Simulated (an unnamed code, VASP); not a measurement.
**ZnS (Wurtzite-2H) in two plane-wave programs**

One calculation is typed for both programs; each brings its own data sets. How far apart do they land? The cell is taken from a series of runs on this material, whose earlier steps may have relaxed, scaled, displaced or heated it; both programs get it as it stands.

Main program and level: unnamed code; plane waves, with VASP 6.6.1 beside it; PBEsol and LDA.

## 1. The starting structure

Symmetry: P6_3mc, No. 186, hexagonal system. Conventional cell: a = 3.782 Å, b = 3.782 Å, c = 6.209 Å, α = 90.00°, β = 90.00°, γ = 120.00°. Nearest to Zn lie 4 S at 2.32 Å. Nearest to S lie 4 Zn at 2.32 Å. Farther neighbours and most contacts between anions are not listed.

## 2. VASP: dielectric response, PBEsol

The response to a field tests empty states and converges slowly with the mesh.

Lines of VASP's logs that name or quote its potential files are left out.

File INCAR:

```
SYSTEM = ZnS
PREC = Accurate
ENCUT = 400
EDIFF = 1E-08
NELM = 120
ISMEAR = 0
SIGMA = 0.01
LREAL = .FALSE.
ALGO = Normal
GGA = PS
NBANDS = 24
LORBIT = 11
LWAVE = .FALSE.
LCHARG = .FALSE.
ISIF = 2
LEPSILON = .TRUE.
LASPH = .TRUE.
GGA_COMPAT = .FALSE.
EFERMI = MIDGAP
KPAR = 2
```

File POSCAR:

```
ZnS
1.0
    3.7819340934      0.0000000000      0.0000000000
   -1.8909670467      3.2752510003      0.0000000000
    0.0000000000      0.0000000000      6.2088532734
Zn S
2 2
Direct
    0.3333333333      0.6666666667      0.0054428788
    0.6666666667      0.3333333333      0.5054428788
    0.3333333333      0.6666666667      0.3795571212
    0.6666666667      0.3333333333      0.8795571212
```

File KPOINTS:

```
Automatic mesh
0
Gamma
7 7 4
0 0 0
```

The projector-augmented-wave data sets are Zn and S (PBE family, release 64).

Command:

```bash
> mpirun -np 2 vasp_std
```

Numbers of over 12 decimals in the logs are rounded to 6 here.

Output:

```text
[banner, memory and clock lines left out]
running    2 mpi-ranks, on    1 nodes
 distrk:  each k-point on    1 cores,    2 groups
 distr:  one band on    1 cores,    1 groups

 POSCAR found type information on POSCAR ZnS
 POSCAR found :  2 types and       4 ions
|                                                                             |
|               ----> ADVICE to this user running VASP <----                  |
|                                                                             |
|     You enforced a specific xc type in the INCAR file but a different       |
|     [... a line on the potential file left out ...]
|     I HOPE YOU KNOW WHAT YOU ARE DOING!                                     |
|                                                                             |

 LDA part: xc-table for (Slater+PW92), standard interpolation
 POSCAR, INCAR and KPOINTS ok, starting setup
 FFT: planning ... GRIDC
 FFT: planning ... GRID_SOFT
 FFT: planning ... GRID
 WAVECAR not read
 entering main loop
       N       E                     dE             d eps       ncg     rms          rms(c)
DAV:   1     0.209831844634E+03    0.20983E+03   -0.14886E+04  1152   0.152E+03
DAV:   2     0.130099247967E+01   -0.20853E+03   -0.20080E+03  1272   0.322E+02
DAV:   3    -0.156639356640E+02   -0.16965E+02   -0.16893E+02  1424   0.985E+01
DAV:   4    -0.159731036655E+02   -0.30917E+00   -0.30905E+00  1336   0.139E+01
DAV:   5    -0.159793072126E+02   -0.62035E-02   -0.62031E-02  1488   0.186E+00    0.992E+00
DAV:   6    -0.151633394905E+02    0.81597E+00   -0.19991E+00  1624   0.436E+01    0.762E+00
DAV:   7    -0.151769474346E+02   -0.13608E-01   -0.15494E+00  1280   0.741E+00    0.330E+00
DAV:   8    -0.151628976417E+02    0.14050E-01   -0.52060E-02  1560   0.283E+00    0.957E-01
DAV:   9    -0.151623886295E+02    0.50901E-03   -0.15635E-02  1624   0.198E+00    0.236E-01
DAV:  10    -0.151624824769E+02   -0.93847E-04   -0.80844E-04  1512   0.350E-01    0.148E-01
DAV:  11    -0.151626061291E+02   -0.12365E-03   -0.22207E-04  1296   0.171E-01    0.972E-02
DAV:  12    -0.151626026272E+02    0.35019E-05   -0.46021E-05  1440   0.123E-01    0.115E-02
DAV:  13    -0.151626047008E+02   -0.20736E-05   -0.57972E-06  1368   0.133E-02    0.367E-03
DAV:  14    -0.151626046726E+02    0.28205E-07   -0.57331E-07  1344   0.574E-03    0.297E-03
DAV:  15    -0.151626046356E+02    0.37079E-07   -0.91070E-08  1496   0.198E-03    0.162E-03
DAV:  16    -0.151626046365E+02   -0.96134E-09   -0.17619E-08  1016   0.254E-03
   1 F= -.15162605E+02 E0= -.15162605E+02  d E =0.000000E+00
 Linear response reoptimize wavefunctions to high precision
DAV:   1    -0.151626046118E+02    0.24760E-07   -0.54734E-09  1008   0.739E-04
DAV:   2    -0.151626046119E+02   -0.18008E-09   -0.14874E-09   744   0.279E-04
DAV:   3    -0.151626046118E+02    0.16189E-09   -0.18871E-10   712   0.112E-04
 Linear response G [H, r] |phi>, progress :
  Direction:   1
       N       E                     dE             d eps       ncg     rms
RMM:   1    -0.822945582070E+02   -0.82295E+02    0.45742E+02  2188   0.922E+01
RMM:   2    -0.904644527559E+02   -0.81699E+01   -0.28247E+01  1879   0.348E+01
RMM:   3    -0.910286571015E+02   -0.56420E+00   -0.19803E+00  2054   0.892E+00
RMM:   4    -0.910502030962E+02   -0.21546E-01   -0.96737E-02  2090   0.181E+00
RMM:   6    -0.910511478219E+02   -0.14779E-03   -0.15703E-03  2120   0.135E-01
RMM:   7    -0.910511709984E+02   -0.23176E-04   -0.34485E-04  2149   0.445E-02
RMM:   8    -0.910511744867E+02   -0.34884E-05   -0.86307E-05  2175   0.160E-02
RMM:   9    -0.910511728860E+02    0.16007E-05   -0.23687E-05  2204   0.710E-03
RMM:  10    -0.910511717703E+02    0.11157E-05    0.21149E-05  1875   0.417E-03
RMM:  11    -0.910511715021E+02    0.26820E-06    0.16547E-05  1700   0.314E-03
RMM:  12    -0.910511713259E+02    0.17611E-06    0.67324E-05  1619   0.277E-03
RMM:  13    -0.910511713218E+02    0.41757E-08    0.10365E-05  1564   0.259E-03
RMM:  14    -0.910511714896E+02   -0.16781E-06   -0.46805E-06  1535   0.254E-03
RMM:  15    -0.910511716299E+02   -0.14030E-06    0.18979E-05  1526   0.249E-03
RMM:  16    -0.910511716717E+02   -0.41838E-07   -0.48786E-05  1500   0.249E-03
 Linear response G [H, r] |phi>, progress :
  Direction:   2
       N       E                     dE             d eps       ncg     rms
RMM:   1    -0.974679212844E+02   -0.97468E+02    0.27562E+02  2208   0.892E+01
RMM:   2    -0.102150708667E+03   -0.46828E+01   -0.22710E+01  1861   0.332E+01
RMM:   3    -0.102667484779E+03   -0.51678E+00   -0.14529E+00  2049   0.799E+00
RMM:   4    -0.102689378920E+03   -0.21894E-01   -0.66015E-02  2072   0.166E+00
RMM:   5    -0.102691305052E+03   -0.19261E-02   -0.96006E-03  2093   0.451E-01
RMM:   6    -0.102691416254E+03   -0.11120E-03   -0.13425E-03  2120   0.136E-01
[...]
RMM:   4    -0.967793372435E+02   -0.19927E-01   -0.66615E-02  2071   0.166E+00
RMM:   5    -0.967806600892E+02   -0.13228E-02   -0.10276E-02  2106   0.466E-01
RMM:   6    -0.967807447715E+02   -0.84682E-04   -0.16213E-03  2146   0.152E-01
RMM:   7    -0.967807671202E+02   -0.22349E-04   -0.39716E-04  2174   0.569E-02
RMM:   8    -0.967807606663E+02    0.64539E-05   -0.11399E-04  2184   0.240E-02
RMM:   9    -0.967807647964E+02   -0.41301E-05   -0.18705E-04  2109   0.121E-02
[...]
RMM:   9    -0.138945400261E+01   -0.20369E-07   -0.34074E-07  1307   0.549E-04
RMM:  10    -0.138945400259E+01    0.23725E-10    0.12087E-06  1263   0.357E-04
RMM:  11    -0.138945400493E+01   -0.23420E-08   -0.17181E-07  1219   0.268E-04
RMM:  12    -0.138945400426E+01    0.66662E-09    0.17733E-06  1151   0.230E-04
RMM:  13    -0.138945400147E+01    0.27941E-08    0.41332E-07  1101   0.211E-04
RMM:  14    -0.138945400274E+01   -0.12676E-08   -0.30104E-07  1048   0.203E-04
RMM:  15    -0.138945400243E+01    0.30503E-09    0.49256E-07  1030   0.198E-04
RMM:  16    -0.138945400272E+01   -0.29114E-09   -0.94065E-08  1008   0.196E-04
 change of polarisation eV/A/(eV/A) component  2 :    -0.814     2.779    -0.154
 dielectric tensor                  component  2 :    -1.916     7.538    -0.363
 Linear response to external field (no local field effect), progress :
  Direction:   3
       N       E                     dE             d eps       ncg     rms          rms(c)
RMM:   1    -0.113984740547E+01   -0.11398E+01   -0.44484E+00  1623   0.467E+00
RMM:   2    -0.118629335098E+01   -0.46446E-01   -0.29377E-02  2027   0.103E+00
RMM:   3    -0.118733874524E+01   -0.10454E-02   -0.17426E-03  2027   0.195E-01
RMM:   4    -0.118737068696E+01   -0.31942E-04   -0.10605E-04  2040   0.377E-02
RMM:   5    -0.118737237109E+01   -0.16841E-05   -0.19248E-05  2052   0.103E-02
RMM:   6    -0.118737293664E+01   -0.56555E-06   -0.33903E-06  2077   0.340E-03
RMM:   7    -0.118737293724E+01   -0.59700E-09   -0.90086E-07  1952   0.135E-03
RMM:   8    -0.118737295868E+01   -0.21441E-07   -0.24123E-07  1281   0.645E-04
RMM:   9    -0.118737295187E+01    0.68118E-08   -0.91715E-08  1252   0.376E-04
 change of polarisation eV/A/(eV/A) component  3 :    -0.176    -0.154     2.375
 dielectric tensor                  component  3 :    -0.415    -0.362     6.587
 Linear response to external field, progress :
  Direction:   1
       N       E                     dE             d eps       ncg     rms          rms(c)
RMM:   1    -0.111785658274E+01   -0.11179E+01   -0.42623E+00  3986   0.476E+00
RMM:   2    -0.117804890444E+01   -0.60192E-01   -0.32262E-02  5054   0.108E+00    0.203E+00
RMM:   3    -0.111026617120E+01    0.67783E-01   -0.88154E-02  4882   0.128E+00    0.106E+00
RMM:   4    -0.113458081295E+01   -0.24315E-01   -0.75004E-02  5063   0.117E+00    0.282E-01
RMM:   5    -0.115501101915E+01   -0.20430E-01   -0.61700E-03  5095   0.374E-01    0.694E-02
RMM:   6    -0.115579919041E+01   -0.78817E-03   -0.15222E-03  5084   0.177E-01    0.370E-02
RMM:   7    -0.115711794701E+01   -0.13188E-02   -0.12157E-04  5181   0.531E-02    0.724E-03
RMM:   8    -0.115736213528E+01   -0.24419E-03   -0.67365E-07  5188   0.150E-02    0.350E-03
RMM:   9    -0.115732773794E+01    0.34397E-04    0.42051E-06  5237   0.435E-03    0.144E-03
RMM:  10    -0.115733156278E+01   -0.38248E-05    0.34343E-06  5110   0.275E-03    0.388E-04
RMM:  11    -0.115734125765E+01   -0.96949E-05    0.56409E-06  5318   0.104E-03    0.134E-04
RMM:  12    -0.115734088787E+01    0.36978E-06    0.36830E-06  4688   0.429E-04    0.496E-05
RMM:  13    -0.115734131123E+01   -0.42336E-06    0.42543E-06  3959   0.266E-04    0.171E-05
RMM:  14    -0.115734098351E+01    0.32773E-06    0.26713E-06  2846   0.194E-04    0.536E-06
 change of polarisation eV/A/(eV/A) component  1 :     2.168    -0.260     0.000
 dielectric tensor                  component  1 :     6.101    -0.612     0.000
 Linear response to external field, progress :
  Direction:   2
       N       E                     dE             d eps       ncg     rms          rms(c)
RMM:   1    -0.111908053238E+01   -0.11191E+01   -0.42745E+00  3984   0.472E+00
RMM:   2    -0.117797513253E+01   -0.58895E-01   -0.30910E-02  5051   0.107E+00    0.203E+00
RMM:   3    -0.111043333354E+01    0.67542E-01   -0.89007E-02  4917   0.127E+00    0.106E+00
RMM:   4    -0.113445060882E+01   -0.24017E-01   -0.72812E-02  5065   0.116E+00    0.281E-01
RMM:   5    -0.115509442413E+01   -0.20644E-01   -0.56729E-03  5109   0.364E-01    0.633E-02
RMM:   6    -0.115579784281E+01   -0.70342E-03   -0.13012E-03  5105   0.165E-01    0.352E-02
RMM:   7    -0.115712661165E+01   -0.13288E-02   -0.12278E-04  5189   0.502E-02    0.685E-03
RMM:   8    -0.115735536817E+01   -0.22876E-03   -0.11318E-05  5196   0.140E-02    0.323E-03
RMM:   9    -0.115732430421E+01    0.31064E-04   -0.45345E-06  5255   0.421E-03    0.115E-03
RMM:  10    -0.115733634457E+01   -0.12040E-04   -0.46852E-06  5144   0.234E-03    0.313E-04
RMM:  11    -0.115734431453E+01   -0.79700E-05   -0.47165E-06  5313   0.877E-04    0.133E-04
RMM:  12    -0.115734347687E+01    0.83766E-06   -0.49621E-06  4660   0.403E-04    0.302E-05
RMM:  13    -0.115734331682E+01    0.16005E-06   -0.39007E-06  3447   0.237E-04    0.892E-06
 change of polarisation eV/A/(eV/A) component  2 :    -0.458     2.168    -0.000
 dielectric tensor                  component  2 :    -1.077     6.101    -0.000
 Linear response to external field, progress :
  Direction:   3
       N       E                     dE             d eps       ncg     rms          rms(c)
RMM:   1    -0.113984740547E+01   -0.11398E+01   -0.44484E+00  1623   0.467E+00
RMM:   2    -0.118629317416E+01   -0.46446E-01   -0.29376E-02  2029   0.103E+00    0.203E+00
RMM:   3    -0.111989228509E+01    0.66401E-01   -0.87972E-02  1935   0.125E+00    0.106E+00
RMM:   4    -0.114365942205E+01   -0.23767E-01   -0.69359E-02  1995   0.112E+00    0.282E-01
RMM:   5    -0.116387494961E+01   -0.20216E-01   -0.45583E-03  2010   0.335E-01    0.587E-02
RMM:   6    -0.116442725833E+01   -0.55231E-03   -0.10504E-03  2000   0.143E-01    0.296E-02
RMM:   7    -0.116573920528E+01   -0.13119E-02   -0.71880E-05  2050   0.404E-02    0.807E-03
RMM:   8    -0.116601087138E+01   -0.27167E-03   -0.54947E-06  2037   0.131E-02    0.250E-03
RMM:   9    -0.116597882361E+01    0.32048E-04   -0.12432E-06  2099   0.356E-03    0.929E-04
RMM:  10    -0.116598410762E+01   -0.52840E-05   -0.75265E-07  2017   0.205E-03    0.349E-04
RMM:  11    -0.116599579941E+01   -0.11692E-04    0.15404E-07  2091   0.758E-04    0.889E-05
RMM:  12    -0.116599382731E+01    0.19721E-05   -0.60321E-08  1815   0.372E-04    0.396E-05
RMM:  13    -0.116599485093E+01   -0.10236E-05    0.19033E-07  1396   0.213E-04    0.809E-06
 change of polarisation eV/A/(eV/A) component  3 :    -0.176    -0.153     2.187
 dielectric tensor                  component  3 :    -0.413    -0.360     6.146
 Born effective charges drift removed
```

From OUTCAR (step 2):

```text
ion  position               nearest neighbor table
   1  0.333  0.667  0.005-   4 2.32   4 2.32   4 2.32   3 2.32
   2  0.667  0.333  0.505-   3 2.32   3 2.32   3 2.32   4 2.32
   3  0.333  0.667  0.380-   2 2.32   2 2.32   2 2.32   1 2.32
   4  0.667  0.333  0.880-   1 2.32   1 2.32   1 2.32   2 2.32

  LATTYP: Found a hexagonal cell.
 ALAT       =     3.7819340934
 C/A-ratio  =     1.6417137687

 Subroutine GETGRP returns: Found 12 space group operations
 (whereof  6 operations were pure point group operations)

The static configuration has the point symmetry C_3v.
 The point group associated with its full space group is C_6v.

 Found     24 irreducible k-points:

   k-points           NKPTS =     24   k-points in BZ     NKDIM =     24   number of bands    NBANDS=     24

   dimension x,y,z NGX =    28 NGY =   28 NGZ =   42
   dimension x,y,z NGXF=    56 NGYF=   56 NGZF=   84

   ENCUT  =  400.0 eV  29.40 Ry    5.42 a.u.   6.17  6.17 10.13*2*pi/ulx,y,z

   NELECT =      36.0000    total number of electrons

 k-points in reciprocal lattice and weights: Automatic mesh
   0.00000000  0.00000000  0.00000000       0.005
   0.14285714  0.00000000  0.00000000       0.031
   0.28571429  0.00000000  0.00000000       0.031
   0.42857143  0.00000000  0.00000000       0.031
   0.14285714  0.14285714  0.00000000       0.031
   0.28571429  0.14285714  0.00000000       0.061
   0.42857143  0.14285714  0.00000000       0.031
   0.28571429  0.28571429  0.00000000       0.031
   0.00000000  0.00000000  0.25000000       0.010
[...]
0.42857143  0.14285714  0.50000000       0.031
   0.28571429  0.28571429  0.50000000       0.031

 average (electrostatic) potential at core
       1 -35.9015       2 -35.9015       3 -88.4999       4 -88.4999

  Total       -0.0240898     -0.0240898     -0.0348144      0.0000000      0.0000000      0.0000000
  in kB       -0.5018492     -0.5018492     -0.7252691      0.0000000      0.0000000      0.0000000
  external PRESSURE =      -0.5763225 kB  Pullay stress =       0.0000000 kB

  energy-cutoff  :      400.00
  volume of cell :       76.91
      direct lattice vectors                 reciprocal lattice vectors
     3.781934093  0.000000000  0.000000000     0.264414973  0.152660056  0.000000000
    -1.890967047  3.275251000  0.000000000     0.000000000  0.305320111  0.000000000
     0.000000000  0.000000000  6.208853273     0.000000000  0.000000000  0.161060337

 POSITION                                       TOTAL-FORCE (eV/Angst)
 -----------------------------------------------------------------------------------
     -0.00000      2.18350      0.03379        -0.000000     -0.000000      0.000429
      1.89097      1.09175      3.13822        -0.000000      0.000000      0.000429
     -0.00000      2.18350      2.35661         0.000000      0.000000     -0.000429
      1.89097      1.09175      5.46104         0.000000     -0.000000     -0.000429
 -----------------------------------------------------------------------------------
    total drift:                               -0.000001     -0.000001     -0.000590

 MACROSCOPIC STATIC DIELECTRIC TENSOR (including local field effects in DFT)
 ------------------------------------------------------
           6.101426    -0.000000     0.000000
          -0.000000     6.101426     0.000000
           0.000000     0.000000     6.145646
 ------------------------------------------------------

 PIEZOELECTRIC TENSOR (including local field effects)  for field in x, y, z        (C/m^2)
          XX          YY          ZZ          XY          YZ          ZX
  --------------------------------------------------------------------------------
  x    -0.00000     0.00000     0.00000     0.00000     0.00000     0.37674
  y    -0.00000    -0.00000    -0.00000     0.00000     0.37674     0.00000
  z     0.35497     0.35497    -0.74667     0.00000     0.00000     0.00000

 BORN EFFECTIVE CHARGES (including local field effects) (in |e|, cummulative output)
 ---------------------------------------------------------------------------------
 ion    1
    1     1.91702     0.00000     0.00000
    2    -0.00000     1.91702     0.00000
    3     0.00000     0.00000     2.01138
 ion    2
    1     1.91702     0.00000     0.00000
    2     0.00000     1.91702     0.00000
    3     0.00000     0.00000     2.01138
 ion    3
    1    -1.91702     0.00000     0.00000
    2    -0.00000    -1.91702     0.00000
    3     0.00000    -0.00000    -2.01138
 ion    4
    1    -1.91702     0.00000     0.00000
    2    -0.00000    -1.91702     0.00000
    3     0.00000     0.00000    -2.01138
```

(Part 1 of 2 ends here.)

[Lines on the potential files, build, host, timing and source positions are cut from VASP's logs without a mark.]

[Logs are printed without paths, hosts, clocks, repeated set-up lines and the standing remarks that a program may print on its own settings, such as how far it seeks lower states.]

[Hosts, paths, dates, database ids (printed as entryN), source tags and the programs' standing remarks are cut or masked in the printed files.]

[VASP runs that did not converge can be left out without a line of their own.]
